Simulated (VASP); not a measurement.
SnAs, 2 atoms in the cell. Symmetry: Fm-3m, No. 225, cubic system. The conventional cell has a = 5.715 Å, b = 5.715 Å, c = 5.715 Å, α = 90.00°, β = 90.00°, γ = 90.00°. Within 3.8 Å of Sn (site symmetry m-3m) lie 6 As at 2.86 Å. Within 3.8 Å of As (site symmetry m-3m) lie 6 Sn at 2.86 Å. 

- Program: VASP 6.6.1
- Task: elastic constants
- Functional: PBEsol
- Potentials or basis: VASP PAW PBE potentials, release 64 (Sn_d, As)
- Cutoff: 600 eV
- k mesh: 14 × 14 × 14
- Occupations: fermi-dirac, width 0.1 eV
- Spin: no spin polarisation
- Dipole correction: no
- Ions in elastic constants: relaxed
- Further INCAR settings: ALGO = Normal; EDIFF = 1e-08; NBANDS = 16; IBRION = 6; POTIM = 0.015; NSW = 1; ISIF = 3

Potentials or basis: VASP PAW PBE potentials, release 64 (Sn_d, As).

The run is started by

```bash
$ cat potpaw_PBE.64/Sn_d/POTCAR potpaw_PBE.64/As/POTCAR > POTCAR
$ mpirun -np 1 vasp_std > vasp.out
```

Hardware: 1 thread of Intel(R) Xeon(R) Platinum 8259CL CPU @ 2.50GHz (Skylake/Cascade Lake), on a shared host.

**Question.** Estimate the wall time of this run.

**Answer.** Wall time 49 min on 1 thread of Intel(R) Xeon(R) Platinum 8259CL CPU @ 2.50GHz (Skylake/Cascade Lake), with other jobs on the host, peak memory 1.1 GiB. Counts: scf iterations 171, k points 104.
